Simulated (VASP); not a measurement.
# Vibrations of BiTeBr: a test of the settings

Aim: test the modes of BiTeBr against the numerical settings. The starting structure is a computed structure from the Materials Project.

Program: VASP 6.6.1. Level of theory: Kohn-Sham DFT with plane waves and PAW; LDA. Results are calculated unless marked as measured.

**1. Set-up**

The structure is trigonal, space group P3m1 (No. 156). Conventional cell: a = 4.310 Å, b = 4.310 Å, c = 6.808 Å, α = 90.00°, β = 90.00°, γ = 120.00°. Bi has 3 Te at 3.03 Å and 3 Br at 3.11 Å nearest. Te has 3 Bi at 3.03 Å nearest. Nearest to Br lie 3 Bi at 3.11 Å. Farther neighbours and most contacts between anions are not listed.

**2. Reference modes**

The cell comes from a relaxation at this level, not shown (97.86 Å³).

File INCAR:

```
SYSTEM = BiTeBr
PREC = Accurate
ENCUT = 450
EDIFF = 1E-08
NELM = 100
ISMEAR = 0
SIGMA = 0.03
LREAL = .FALSE.
ALGO = Normal
GGA = CA
NBANDS = 20
LORBIT = 11
LWAVE = .FALSE.
LCHARG = .FALSE.
KPAR = 2
IBRION = 8
LEPSILON = .TRUE.
ISIF = 2
```

File POSCAR:

```
BiTeBr
1.0
    4.2332381211      0.0000000000      0.0000000000
   -2.1166190606      3.6660917532      0.0000000000
    0.0000000000      0.0000000000      6.3058169207
Bi Te Br
1 1 1
Direct
    0.0000000000      0.0000000000      0.0065582121
    0.3333333333      0.6666666667      0.2814012277
    0.6666666667      0.3333333333      0.7120405602
```

File KPOINTS:

```
Automatic mesh
0
Gamma
6 6 4
0 0 0
```

Potentials, in the order of the species: Bi_d, Te and Br (LDA family, release 64).

Command:

```sh
> mpirun -np 2 vasp_std
```

The program printed:

```text
[banner, memory and clock lines left out]
running    2 mpi-ranks, on    1 nodes
 distrk:  each k-point on    1 cores,    2 groups
 distr:  one band on    1 cores,    1 groups

 POSCAR found type information on POSCAR BiTeBr
 POSCAR found :  3 types and       3 ions
 LDA part: xc-table for (Slater(with rela. corr.)+CA(PZ))
 , standard interpolation
 POSCAR, INCAR and KPOINTS ok, starting setup
 FFT: planning ... GRIDC
 FFT: planning ... GRID_SOFT
 FFT: planning ... GRID
 WAVECAR not read
 entering main loop
       N       E                     dE             d eps       ncg     rms          rms(c)
DAV:   1     0.216715614662E+03    0.21672E+03   -0.11864E+04   960   0.118E+03
DAV:   2     0.687458587457E+01   -0.20984E+03   -0.20246E+03  1148   0.308E+02
DAV:   3    -0.115813240949E+02   -0.18456E+02   -0.18197E+02  1172   0.102E+02
DAV:   4    -0.121083922221E+02   -0.52707E+00   -0.52647E+00  1108   0.205E+01
DAV:   5    -0.121286666253E+02   -0.20274E-01   -0.20274E-01  1360   0.377E+00    0.595E+00
DAV:   6    -0.118677658200E+02    0.26090E+00   -0.79522E-01  1136   0.513E+00    0.410E+00
DAV:   7    -0.118603493169E+02    0.74165E-02   -0.19144E-01  1160   0.201E+00    0.137E+00
DAV:   8    -0.118572688510E+02    0.30805E-02   -0.16218E-02  1108   0.840E-01    0.464E-01
DAV:   9    -0.118572148591E+02    0.53992E-04   -0.26616E-03  1116   0.326E-01    0.103E-01
DAV:  10    -0.118571888893E+02    0.25970E-04   -0.18127E-04  1312   0.802E-02    0.608E-02
DAV:  11    -0.118571969124E+02   -0.80230E-05   -0.48750E-05  1124   0.343E-02    0.198E-02
DAV:  12    -0.118571960733E+02    0.83906E-06   -0.36718E-06  1204   0.120E-02    0.895E-03
DAV:  13    -0.118571959518E+02    0.12152E-06   -0.13681E-06  1096   0.718E-03    0.164E-03
DAV:  14    -0.118571959504E+02    0.13533E-08   -0.66367E-08  1124   0.175E-03
   1 F= -.11857196E+02 E0= -.11857196E+02  d E =-.203183E-17
 Linear response reoptimize wavefunctions to high precision
DAV:   1    -0.118571959529E+02   -0.24356E-08   -0.57000E-09  1064   0.452E-04
DAV:   2    -0.118571959529E+02   -0.35016E-10   -0.15509E-10   676   0.105E-04
 Linear response G [H, r] |phi>, progress :
  Direction:   1
       N       E                     dE             d eps       ncg     rms
RMM:   1    -0.586646174308E+02   -0.58665E+02    0.11901E+03  1155   0.246E+02
RMM:   2    -0.112490889433E+03   -0.53826E+02   -0.96102E+01  1725   0.525E+01
RMM:   3    -0.113174397756E+03   -0.68351E+00   -0.91633E+00  1806   0.171E+01
RMM:   4    -0.113226294222E+03   -0.51896E-01   -0.51526E-01  1994   0.515E+00
RMM:   5    -0.113232886261E+03   -0.65920E-02   -0.80856E-02  2056   0.164E+00
RMM:   6    -0.113234116211E+03   -0.12300E-02   -0.99107E-03  2067   0.633E-01
RMM:   7    -0.113235201134E+03   -0.10849E-02   -0.87870E-03  2119   0.275E-01
RMM:   8    -0.113234618118E+03    0.58302E-03    0.20750E-03  2170   0.121E-01
RMM:   9    -0.113234676369E+03   -0.58252E-04   -0.88812E-06  2206   0.435E-02
RMM:  10    -0.113234669516E+03    0.68532E-05   -0.76341E-04  2214   0.176E-02
RMM:  11    -0.113234677669E+03   -0.81528E-05    0.41115E-04  2157   0.831E-03
RMM:  12    -0.113234675274E+03    0.23953E-05   -0.47651E-04  2046   0.483E-03
RMM:  13    -0.113234674220E+03    0.10538E-05   -0.13931E-04  1965   0.337E-03
RMM:  14    -0.113234678956E+03   -0.47362E-05   -0.27726E-04  1901   0.266E-03
RMM:  15    -0.113234679325E+03   -0.36869E-06   -0.34372E-04  1840   0.240E-03
RMM:  16    -0.113234679675E+03   -0.35022E-06   -0.20226E-04  1807   0.231E-03
RMM:  17    -0.113234679438E+03    0.23722E-06   -0.25317E-04  1782   0.225E-03
RMM:  18    -0.113234679578E+03   -0.14032E-06   -0.17306E-04  1773   0.224E-03
 Linear response G [H, r] |phi>, progress :
  Direction:   2
       N       E                     dE             d eps       ncg     rms
RMM:   1    -0.576596126459E+02   -0.57660E+02    0.11878E+03  1149   0.245E+02
RMM:   2    -0.112083827464E+03   -0.54424E+02   -0.96616E+01  1712   0.520E+01
RMM:   3    -0.112613186458E+03   -0.52936E+00   -0.89979E+00  1789   0.169E+01
RMM:   4    -0.112681000173E+03   -0.67814E-01   -0.57563E-01  2006   0.511E+00
RMM:   5    -0.112674911718E+03    0.60885E-02   -0.52113E-02  2046   0.156E+00
RMM:   6    -0.112679516078E+03   -0.46044E-02   -0.28468E-02  2075   0.628E-01
RMM:   7    -0.112679733899E+03   -0.21782E-03   -0.18694E-02  2126   0.273E-01
RMM:   8    -0.112679030342E+03    0.70356E-03    0.20525E-03  2168   0.124E-01
RMM:   9    -0.112678230032E+03    0.80031E-03   -0.12606E-03  2216   0.569E-02
RMM:  10    -0.112678253590E+03   -0.23559E-04    0.10745E-03  2238   0.214E-02
RMM:  11    -0.112678193267E+03    0.60324E-04    0.35719E-04  2167   0.101E-02
RMM:  12    -0.112678227562E+03   -0.34296E-04    0.11013E-04  2057   0.552E-03
RMM:  13    -0.112678212251E+03    0.15311E-04    0.43916E-04  2003   0.362E-03
RMM:  14    -0.112678209676E+03    0.25757E-05    0.44282E-05  1919   0.279E-03
RMM:  15    -0.112678199169E+03    0.10507E-04    0.21548E-04  1837   0.240E-03
RMM:  16    -0.112678205336E+03   -0.61677E-05    0.61395E-05  1791   0.225E-03
RMM:  17    -0.112678200187E+03    0.51498E-05    0.57324E-05  1792   0.217E-03
RMM:  18    -0.112678206540E+03   -0.63534E-05    0.49937E-05  1785   0.212E-03
RMM:  19    -0.112678203210E+03    0.33304E-05    0.96603E-06  1770   0.208E-03
 Linear response G [H, r] |phi>, progress :
[...]
RMM:  15    -0.354132374128E+00   -0.19293E-08    0.74197E-10  1914   0.716E-05    0.160E-06
 first order change of Fermi-energy  -0.75152E+00
 force on displaced ion       1 direction 3 :   0.000  -0.000  -9.202
 Born effective charge ion    1 direction 3 :  -0.000   0.000   1.724
 Linear response progress:
  Degree of freedom:   3/  6
       N       E                     dE             d eps       ncg     rms          rms(c)
RMM:   1    -0.470918640814E-01   -0.47092E-01    0.26167E-02  6854   0.893E-01
RMM:   2    -0.465912451516E-01    0.50062E-03   -0.14268E-03  5138   0.222E-01    0.560E-02
RMM:   3    -0.466308571571E-01   -0.39612E-04   -0.24886E-04  6127   0.818E-02    0.407E-02
RMM:   4    -0.466492033832E-01   -0.18346E-04   -0.27650E-05  6058   0.335E-02    0.101E-02
RMM:   5    -0.466548453914E-01   -0.56420E-05   -0.43523E-06  6374   0.112E-02    0.300E-03
RMM:   6    -0.466474934347E-01    0.73520E-05   -0.30943E-07  5878   0.345E-03    0.439E-04
RMM:   7    -0.466476534080E-01   -0.15997E-06   -0.11449E-07  6044   0.115E-03    0.289E-04
RMM:   8    -0.466472865783E-01    0.36683E-06    0.86994E-08  6155   0.476E-04    0.578E-05
RMM:   9    -0.466473519727E-01   -0.65394E-07    0.26912E-07  6540   0.160E-04    0.329E-05
RMM:  10    -0.466473367530E-01    0.15220E-07    0.32329E-08  6192   0.644E-05    0.398E-06
RMM:  11    -0.466473408633E-01   -0.41103E-08   -0.27267E-08  6442   0.336E-05    0.172E-06
 first order change of Fermi-energy  -0.98164E-06
 force on displaced ion       2 direction 1 :  -4.505  -0.002   0.000
 Born effective charge ion    2 direction 1 :  -2.046   0.001   0.000
 Linear response progress:
  Degree of freedom:   4/  6
       N       E                     dE             d eps       ncg     rms          rms(c)
RMM:   1    -0.594373375837E-01   -0.59437E-01    0.32051E-02  2121   0.967E-01
RMM:   2    -0.585743016862E-01    0.86304E-03   -0.18053E-03  1717   0.209E-01    0.708E-02
RMM:   3    -0.583807107199E-01    0.19359E-03   -0.27866E-04  1882   0.970E-02    0.572E-02
RMM:   4    -0.583093670045E-01    0.71344E-04   -0.39988E-05  1890   0.355E-02    0.356E-02
RMM:   5    -0.582569846110E-01    0.52382E-04   -0.21849E-05  1783   0.229E-02    0.807E-03
RMM:   6    -0.582582933569E-01   -0.13087E-05   -0.10151E-06  1777   0.663E-03    0.520E-03
RMM:   7    -0.582566353461E-01    0.16580E-05   -0.25122E-07  1858   0.267E-03    0.109E-03
RMM:   8    -0.582570970998E-01   -0.46175E-06   -0.25015E-07  1792   0.103E-03    0.328E-04
RMM:   9    -0.582569887245E-01    0.10838E-06   -0.74710E-07  1882   0.491E-04    0.186E-04
RMM:  10    -0.582570724410E-01   -0.83717E-07   -0.19111E-07  2026   0.181E-04    0.123E-04
RMM:  11    -0.582571575705E-01   -0.85129E-07   -0.17340E-07  1906   0.931E-05    0.115E-05
RMM:  12    -0.582571565716E-01    0.99892E-09   -0.14187E-07  1904   0.354E-05    0.159E-05
RMM:  13    -0.582571655368E-01   -0.89653E-08   -0.33991E-08  2002   0.223E-05    0.468E-06
 first order change of Fermi-energy   0.12854E+01
 force on displaced ion       2 direction 3 :   0.000  -0.000  -7.475
 Born effective charge ion    2 direction 3 :   0.000  -0.000   0.344
 Linear response progress:
  Degree of freedom:   5/  6
       N       E                     dE             d eps       ncg     rms          rms(c)
RMM:   1    -0.139969039600E+00   -0.13997E+00    0.10757E-01  6889   0.159E+00
RMM:   2    -0.138938267265E+00    0.10308E-02   -0.18385E-03  5056   0.280E-01    0.466E-02
RMM:   3    -0.139171756394E+00   -0.23349E-03   -0.15385E-04  5851   0.897E-02    0.243E-02
RMM:   4    -0.139411753905E+00   -0.24000E-03   -0.58531E-05  5834   0.412E-02    0.483E-03
RMM:   5    -0.139411616485E+00    0.13742E-06   -0.44720E-06  6193   0.148E-02    0.250E-03
RMM:   6    -0.139404970669E+00    0.66458E-05   -0.11542E-06  6048   0.533E-03    0.376E-04
RMM:   7    -0.139406163073E+00   -0.11924E-05   -0.12262E-07  6423   0.245E-03    0.149E-04
RMM:   8    -0.139406265993E+00   -0.10292E-06    0.10541E-06  6115   0.788E-04    0.337E-05
RMM:   9    -0.139406199285E+00    0.66708E-07    0.92368E-07  6209   0.294E-04    0.274E-05
RMM:  10    -0.139406137416E+00    0.61869E-07   -0.10071E-07  6348   0.120E-04    0.634E-06
RMM:  11    -0.139406169168E+00   -0.31752E-07    0.11950E-08  6512   0.593E-05    0.184E-06
RMM:  12    -0.139406181507E+00   -0.12340E-07   -0.96259E-09  6191   0.446E-05    0.780E-07
RMM:  13    -0.139406184713E+00   -0.32059E-08   -0.15554E-08  4943   0.372E-05    0.419E-07
 first order change of Fermi-energy  -0.30145E-05
 force on displaced ion       3 direction 1 :  -1.689  -0.000  -0.000
 Born effective charge ion    3 direction 1 :  -3.040  -0.000  -0.000
 Linear response progress:
  Degree of freedom:   6/  6
       N       E                     dE             d eps       ncg     rms          rms(c)
RMM:   1    -0.156258132356E+00   -0.15626E+00    0.11814E-01  2083   0.161E+00
RMM:   2    -0.155315814658E+00    0.94232E-03   -0.15103E-03  1692   0.289E-01    0.854E-02
RMM:   3    -0.155495258978E+00   -0.17944E-03   -0.28993E-04  1839   0.101E-01    0.544E-02
RMM:   4    -0.155619767528E+00   -0.12451E-03   -0.64958E-05  1755   0.436E-02    0.294E-02
RMM:   5    -0.155689646439E+00   -0.69879E-04   -0.11271E-05  1821   0.200E-02    0.593E-03
RMM:   6    -0.155680276107E+00    0.93703E-05   -0.14177E-06  1890   0.750E-03    0.279E-03
RMM:   7    -0.155669781187E+00    0.10495E-04   -0.36420E-07  1828   0.350E-03    0.419E-04
RMM:   8    -0.155671652645E+00   -0.18715E-05   -0.31803E-07  1891   0.138E-03    0.305E-04
RMM:   9    -0.155671743294E+00   -0.90649E-07    0.63772E-07  1795   0.571E-04    0.781E-05
RMM:  10    -0.155671485737E+00    0.25756E-06    0.82437E-07  2027   0.176E-04    0.284E-05
RMM:  11    -0.155671491612E+00   -0.58750E-08   -0.20641E-07  1907   0.888E-05    0.638E-06
RMM:  12    -0.155671480808E+00    0.10804E-07   -0.19378E-07  2056   0.563E-05    0.264E-06
RMM:  13    -0.155671491752E+00   -0.10944E-07   -0.12084E-07  1943   0.428E-05    0.163E-06
RMM:  14    -0.155671485006E+00    0.67460E-08   -0.10953E-07  1738   0.401E-05    0.598E-07
RMM:  15    -0.155671486946E+00   -0.19397E-08   -0.10543E-07  1240   0.383E-05    0.106E-07
RMM:  16    -0.155671477467E+00    0.94789E-08   -0.10832E-07  1157   0.381E-05    0.638E-08
 first order change of Fermi-energy  -0.53392E+00
 force on displaced ion       3 direction 3 :   0.000   0.000  -2.989
 Born effective charge ion    3 direction 3 :  -0.000  -0.000  -2.111
 Born effective charges drift removed
 Linear response finished
```

It took 5.5 min on 2 MPI ranks of Intel Xeon 6975P-C (Granite Rapids), shared host; peak memory 1 GiB.

Lines that name or quote the potential files are left out of all logs, and their timing lines are given in words.

[end of part 1 of 3]

[Lines on the potential files, build, host, timing and source positions are cut from VASP's logs without a mark.]

[Logs are printed without paths, hosts, clocks, repeated set-up lines and the standing remarks that a program may print on its own settings, such as how far it seeks lower states.]

[Hosts, paths, dates, database ids (printed as entryN), source tags and the programs' standing remarks are cut or masked in the printed files.]
